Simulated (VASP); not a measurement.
# LaNi2Ge2 (I4/mmm) in VASP: single point with PBEsol

Aim: the single point of LaNi2Ge2 with PBEsol.

Everything below comes from runs of VASP 6.6.1. Logs are shortened: lines on timing, memory, paths and dates and some standing lists are left out, and cuts for length are marked.

**1. The cell of the first run**

Symmetry: I4/mmm, No. 139, tetragonal system. Conventional cell: a = 4.150 Å, b = 4.150 Å, c = 9.804 Å, α = 90.00°, β = 90.00°, γ = 90.00°. La (site symmetry 4/mmm) has 8 Ni at 3.21 Å and 10 Ge at 3.22 to 3.58 Å and 4 La at 4.15 Å within 4.2 Å. Ni (site symmetry -4m2) has 4 Ge at 2.36 Å and 4 Ni at 2.93 Å and 4 La at 3.21 Å within 3.3 Å. Ge (site symmetry 4mm) has 4 Ni at 2.36 Å and 1 Ge at 2.64 Å and 4 La at 3.22 Å within 3.3 Å.

**2. Single point, PBEsol**

Contents of INCAR:

```
ALGO     = Normal         # electronic algorithm
EDIFF    = 1E-6           # SCF threshold, eV
ENCUT    = 520            # plane-wave cutoff, eV
GGA      = PS             # functional
ISIF     = 2              # what is computed and relaxed
ISMEAR   = 0              # smearing method
LASPH    = True           # aspherical terms in the spheres
LCHARG   = True           # write CHGCAR
LELF     = True           # ELF
LREAL    = False          # projectors in reciprocal space
LVHAR    = True         
LWAVE    = False          # write WAVECAR
NBANDS   = 38             # bands
NELM     = 100            # most SCF steps
PREC     = Accurate       # precision mode
SIGMA    = 0.1            # smearing width, eV
```

Contents of KPOINTS:

```
k-points
0
Gamma
  12 12 12
```

Contents of POSCAR:

```
LaNi2Ge2
1.0
   -2.0750863169      2.0750863169      4.9021858056
    2.0750863169     -2.0750863169      4.9021858056
    2.0750863169      2.0750863169     -4.9021858056
La Ni Ge
1 2 2
Direct
    0.0000000000      0.0000000000      0.0000000000
    0.2500000000      0.7500000000      0.5000000000
    0.7500000000      0.2500000000      0.5000000000
    0.6347931668      0.6347931668      0.0000000000
    0.3652068332      0.3652068332      0.0000000000
```

Potentials or basis: VASP PAW PBE potentials, release 64 (La, Ni, Ge_d).

On the command line:

```sh
cat potpaw_PBE.64/La/POTCAR potpaw_PBE.64/Ni/POTCAR potpaw_PBE.64/Ge_d/POTCAR > POTCAR
mpirun -np 1 vasp_std > vasp.out
```

OUTCAR:

```text
EDIFF = 1E-6
   ENCUT = 520
   GGA = PS
   ISIF = 2
   ISMEAR = 0
   LASPH = True
   LREAL = False
   NELM = 100
   PREC = Accurate

 ion  position               nearest neighbor table
   1  0.000  0.000  0.000-   3 3.21   2 3.21   3 3.21   2 3.21   2 3.21   3 3.21   2 3.21   3 3.21
                             4 3.22   5 3.22   4 3.22   5 3.22   4 3.22   5 3.22   4 3.22   5 3.22
   2  0.250  0.750  0.500-   5 2.36   4 2.36   5 2.36   4 2.36   3 2.93   3 2.93   3 2.93   3 2.93
                             1 3.21   1 3.21   1 3.21   1 3.21
   3  0.750  0.250  0.500-   5 2.36   4 2.36   5 2.36   4 2.36   2 2.93   2 2.93   2 2.93   2 2.93
                             1 3.21   1 3.21   1 3.21   1 3.21
   4  0.635  0.635  0.000-   2 2.36   3 2.36   2 2.36   3 2.36   5 2.64   1 3.22   1 3.22   1 3.22
                             1 3.22
   5  0.365  0.365  0.000-   2 2.36   3 2.36   2 2.36   3 2.36   4 2.64   1 3.22   1 3.22   1 3.22
                             1 3.22

  LATTYP: Found a body centered tetragonal cell.
 ALAT       =     4.1501726338
 C/A-ratio  =     2.3624009111

  Lattice vectors:

 A1 = (  -2.0750863169,   2.0750863169,   4.9021858056)
 A2 = (   2.0750863169,  -2.0750863169,   4.9021858056)
 A3 = (   2.0750863169,   2.0750863169,  -4.9021858056)

Analysis of symmetry for initial positions (statically):
=====================================================================
 Subroutine PRICEL returns:
 Original cell was already a primitive cell.

 Routine SETGRP: Setting up the symmetry group for a
 body centered tetragonal supercell.

 Subroutine GETGRP returns: Found 16 space group operations
 (whereof 16 operations were pure point group operations)
 out of a pool of 16 trial point group operations.

The static configuration has the point symmetry D_4h.

Analysis of symmetry for dynamics (positions and initial velocities):
=====================================================================
 Subroutine PRICEL returns:
 Original cell was already a primitive cell.

 Routine SETGRP: Setting up the symmetry group for a
 body centered tetragonal supercell.

 Subroutine GETGRP returns: Found 16 space group operations
 (whereof 16 operations were pure point group operations)
 out of a pool of 16 trial point group operations.

The dynamic configuration has the point symmetry D_4h.

 Subroutine INISYM returns: Found 16 space group operations
 (whereof 16 operations are pure point group operations),
 and found     1 'primitive' translations

----------------------------------------------------------------------------------------

                                     Primitive cell

  volume of cell :      84.4349

  direct lattice vectors                    reciprocal lattice vectors
    -2.075086317  2.075086317  4.902185806     0.000000000  0.240953832  0.101995318
     2.075086317 -2.075086317  4.902185806     0.240953832  0.000000000  0.101995318
     2.075086317  2.075086317 -4.902185806     0.240953832  0.240953832  0.000000000

  length of vectors
     5.713439605  5.713439605  5.713439605     0.261652048  0.261652048  0.340760177

  position of ions in fractional coordinates (direct lattice)
     0.000000000  0.000000000  0.000000000
     0.250000000  0.750000000  0.500000000
     0.750000000  0.250000000  0.500000000
     0.634793167  0.634793167  0.000000000
     0.365206833  0.365206833  0.000000000

  ion indices of the primitive-cell ions
   primitive index   ion index
                 1           1
                 2           2
                 3           3
                 4           4
                 5           5

----------------------------------------------------------------------------------------

 KPOINTS: k-points

Automatic generation of k-mesh.
 Grid dimensions read from file:
 generate k-points for:   12   12   12

 Generating k-lattice:

  Cartesian coordinates                     Fractional coordinates (reciprocal lattice)
     0.000000000  0.020079486  0.008499610     0.083333333 -0.000000000  0.000000000
     0.020079486  0.000000000  0.008499610    -0.000000000  0.083333333  0.000000000
     0.020079486  0.020079486  0.000000000     0.000000000  0.000000000  0.083333333

  Length of vectors
     0.021804337  0.021804337  0.028396681

  Shift w.r.t. Gamma in fractional coordinates (k-lattice)
     0.000000000  0.000000000  0.000000000

 Subroutine IBZKPT returns following result:
 ===========================================

 Found    163 irreducible k-points:

 Following reciprocal coordinates:
            Coordinates               Weight
  0.000000  0.000000  0.000000      1.000000
  0.083333  0.000000 -0.000000      8.000000
  0.166667 -0.000000  0.000000      8.000000
  0.250000  0.000000 -0.000000      8.000000
  0.333333  0.000000  0.000000      8.000000
  0.416667 -0.000000  0.000000      8.000000
[... 16 lines left out ...]
  0.500000  0.166667  0.000000     16.000000
 -0.416667  0.166667  0.000000     16.000000
 [... further k-points ...]
   k-points           NKPTS =    163   k-points in BZ     NKDIM =    163   number of bands    NBANDS=     38
   number of dos      NEDOS =    301   number of ions     NIONS =      5
   total plane-waves  NPLWV =  74088
   dimension x,y,z NGX =    42 NGY =   42 NGZ =   42
   dimension x,y,z NGXF=    84 NGYF=   84 NGZF=   84
   ions per type =               1   2   2
   NGX,Y,Z   is equivalent  to a cutoff of  12.22, 12.22, 12.22 a.u.
   NGXF,Y,Z  is equivalent  to a cutoff of  24.44, 24.44, 24.44 a.u.
 SYSTEM =  unknown system
   PREC   = accura    normal or accurate (medium, high low for compatibility)
   ISTART =      0    job   : 0-new  1-cont  2-samecut
   ICHARG =      2    charge: 1-file 2-atom 10-const
   ISPIN  =      1    spin polarized calculation?
   LNONCOLLINEAR =      F non collinear calculations
   LSORBIT =      F    spin-orbit coupling
   LASPH  =      T    aspherical Exc in radial PAW
   ENCUT  =  520.0 eV  38.22 Ry    6.18 a.u.  10.62 10.62 10.62*2*pi/ulx,y,z
   NELM   =    100;   NELMIN=  2; NELMDL= -5     # of ELM steps
   EDIFF  = 0.1E-05   stopping-criterion for ELM
   LREAL  =      F    real-space projection
   EDIFFG = 0.1E-04   stopping-criterion for IOM
   NSW    =      0    number of steps for IOM
   IBRION =     -1    ionic relax: 0-MD 1-quasi-New 2-CG
   NFREE  =      0    steps in history (QN), initial steepest desc. (CG)
   ISIF   =      2    stress and relaxation
   ISYM   =      2    0-nonsym 1-usesym 2-fastsym
   POTIM  = 0.5000    time-step for ionic-motion
   TEBEG  =    0.0;   TEEND  =   0.0 temperature during run
   PSTRESS=    0.0 pullay stress
   NELECT =      59.0000    total number of electrons
   NUPDOWN=      -1.0000    fix difference up-down
   EMIN   =  10.00;   EMAX   =-10.00  energy-range for DOS
   EFERMI =   0.00;   METHOD = LEGACY
   ISMEAR =     0;   SIGMA  =   0.10  broadening in eV -4-tet -1-fermi 0-gaus
   EFERMI_NEDOS =   21; number of points for ismear=-14 and -15
   IALGO  =     38    algorithm
   IMIX   =      4    mixing-type and parameters
     AMIX     =   0.40;   BMIX     =  1.00
     AMIX_MAG =   1.60;   BMIX_MAG =  1.00
  volume/ion in A,a.u.               =      16.89       113.96
  Fermi-wavevector in a.u.,A,eV,Ry     =   1.452730  2.745261 28.714055  2.110423
  Thomas-Fermi vector in A             =   2.570078
   LORBIT       =      0    0 simple, 1 ext, 2 COOP (PROOUT), +10 PAW based schemes
   GGA     = PS    functional components
   LHFCALC =     F    Hartree Fock is set to
   AEXX    =    0.0000 exact exchange contribution
   IVDW    =     0    specifies the selected vdW correction
   LEPSILON=     F    determine dielectric tensor
   LRPA    =     F    only Hartree local field effects (RPA)
 non-spin polarized calculation
 Gauss-broadening in eV      SIGMA  =   0.10
  energy-cutoff  :      520.00
  volume of cell :       84.43
 maximum number of plane-waves:      2298
   NGX = 21   NGY = 21   NGZ = 21

 number of electron      58.9999999 magnetization

 Free energy of the ion-electron system (eV)
  ---------------------------------------------------
  ext. energy  EPLUGINS =         0.00000000
  ---------------------------------------------------
  free energy    TOTEN  =       -31.16840902 eV

  energy without entropy =      -31.14678300  energy(sigma->0) =      -31.15759601

 E-fermi :   8.6697     XC(G=0): -11.8961

 val. band max:        8.6645480925   @ k =  -0.1667   0.3333   0.1667
 cond. band min:       8.6711129202   @ k =  -0.4167   0.1667   0.0000
 fundamental gap:      0.0065648276
 Fermi energy:         8.6697001316

 k-point     1 :       0.0000    0.0000    0.0000
  band No.  band energies     occupation
      1     -23.3372      2.00000
      2     -15.3556      2.00000
      3     -15.3054      2.00000
      4     -15.3054      2.00000
      5     -15.2621      2.00000
      6     -15.2621      2.00000
[... 30 lines left out ...]
     37      11.6072      0.00000
     38      12.0983      0.00000

 k-point     2 :       0.0833    0.0000   -0.0000
  band No.  band energies     occupation
      1     -23.3355      2.00000
      2     -15.3558      2.00000
      3     -15.3058      2.00000
      4     -15.3057      2.00000
      5     -15.2621      2.00000
      6     -15.2619      2.00000
[... 30 lines left out ...]
     37      11.6060      0.00000
     38      11.8563      0.00000

 k-point     3 :       0.1667   -0.0000    0.0000
  band No.  band energies     occupation
      1     -23.3309      2.00000
      2     -15.3562      2.00000
      3     -15.3070      2.00000
      4     -15.3064      2.00000
      5     -15.2620      2.00000
      6     -15.2612      2.00000
[... 30 lines left out ...]
     37      11.6027      0.00000
[... 781 lines left out ...]
 k-point    23 :       0.5000    0.1667    0.0000
  band No.  band energies     occupation
      1     -23.3063      2.00000
      2     -15.3575      2.00000
      3     -15.3128      2.00000
      4     -15.3097      2.00000
      5     -15.2622      2.00000
      6     -15.2586      2.00000
[... 30 lines left out ...]
     37      11.5735      0.00000
     38      11.6095      0.00000

 k-point    24 :      -0.4167    0.1667    0.0000
  band No.  band energies     occupation
      1     -23.3081      2.00000
      2     -15.3571      2.00000
      3     -15.3121      2.00000
      4     -15.3090      2.00000
      5     -15.2630      2.00000
      6     -15.2588      2.00000
[... 30 lines left out ...]
     37      11.5776      0.00000
     38      11.5816      0.00000

 [... further k-points ...]

------------------------ aborting loop because EDIFF is reached ----------------------------------------

  FORCE on cell =-STRESS in cart. coord.  units (eV):
  Direction    XX          YY          ZZ          XY          YZ          ZX
  --------------------------------------------------------------------------------------
  -------------------------------------------------------------------------------------
  Total        0.0836633      0.0836633     -0.0066240      0.0000000      0.0000000      0.0000000
  in kB        1.5875354      1.5875354     -0.1256918      0.0000000      0.0000000      0.0000000
  external PRESSURE =       1.0164596 kB  Pullay stress =       0.0000000 kB

 VOLUME and BASIS-vectors are now :
 -----------------------------------------------------------------------------
  energy-cutoff  :      520.00
  volume of cell :       84.43
      direct lattice vectors                 reciprocal lattice vectors
    -2.075086317  2.075086317  4.902185806     0.000000000  0.240953832  0.101995318
     2.075086317 -2.075086317  4.902185806     0.240953832  0.000000000  0.101995318
     2.075086317  2.075086317 -4.902185806     0.240953832  0.240953832  0.000000000

 POSITION                                       TOTAL-FORCE (eV/Angst)
 -----------------------------------------------------------------------------------
      0.00000      0.00000      0.00000        -0.000000     -0.000000      0.000000
      2.07509      0.00000      2.45109        -0.000000     -0.000000      0.000000
      0.00000      2.07509      2.45109        -0.000000     -0.000000      0.000000
      0.00000      0.00000      6.22375         0.000000      0.000000     -0.014887
      0.00000      0.00000      3.58062        -0.000000     -0.000000      0.014887
 -----------------------------------------------------------------------------------
    total drift:                               -0.000000     -0.000000      0.000000

  FREE ENERGIE OF THE ION-ELECTRON SYSTEM (eV)
  ---------------------------------------------------
  free  energy   TOTEN  =       -31.1684090229 eV

  energy  without entropy=      -31.1467829955  energy(sigma->0) =      -31.15759601
```

It took 17 min on 1 thread of Intel Xeon Platinum 8375C at 2.90GHz (Ice Lake), shared host; peak memory 0.67 GiB.

Results:

```
Free energy            : -31.1684 eV
Pressure               : 0.1 GPa
Largest force          : 0.015 eV/Å
Band gap on the k mesh : zero (an odd number of electrons rules out a gap without spin polarisation)
```

Forces on the atoms (eV/Å):
```
La   0.000  0.000  0.000
Ni   0.000  0.000  0.000
Ni   0.000  0.000  0.000
Ge   0.000  0.000 -0.015
Ge   0.000  0.000  0.015
```

Stress tensor (GPa, compression positive):
```
 0.16  0.00  0.00
 0.00  0.16  0.00
 0.00  0.00 -0.01
```

Levels at points of the mesh, in eV from the Fermi level:
```
           k point  band 27  band 28  band 29  band 30  band 31  band 32
(0.00, 0.00, 0.00)    -1.27    -1.22    -0.77    -0.43     1.49     1.49
(0.50, 0.00, 0.00)    -1.49    -1.16    -0.07     1.21     1.31     1.62
(0.50, 0.50, 0.00)    -1.42    -1.29    -0.51    -0.48    -0.43     2.10
(0.50, 0.50, 0.50)    -0.75    -0.75     0.40     1.10     2.13     2.33
```

Caveat: the PAW data sets were made with another functional, which shifts forces and pressure a little; spin-orbit coupling is left out, which moves the levels of the heavy elements.
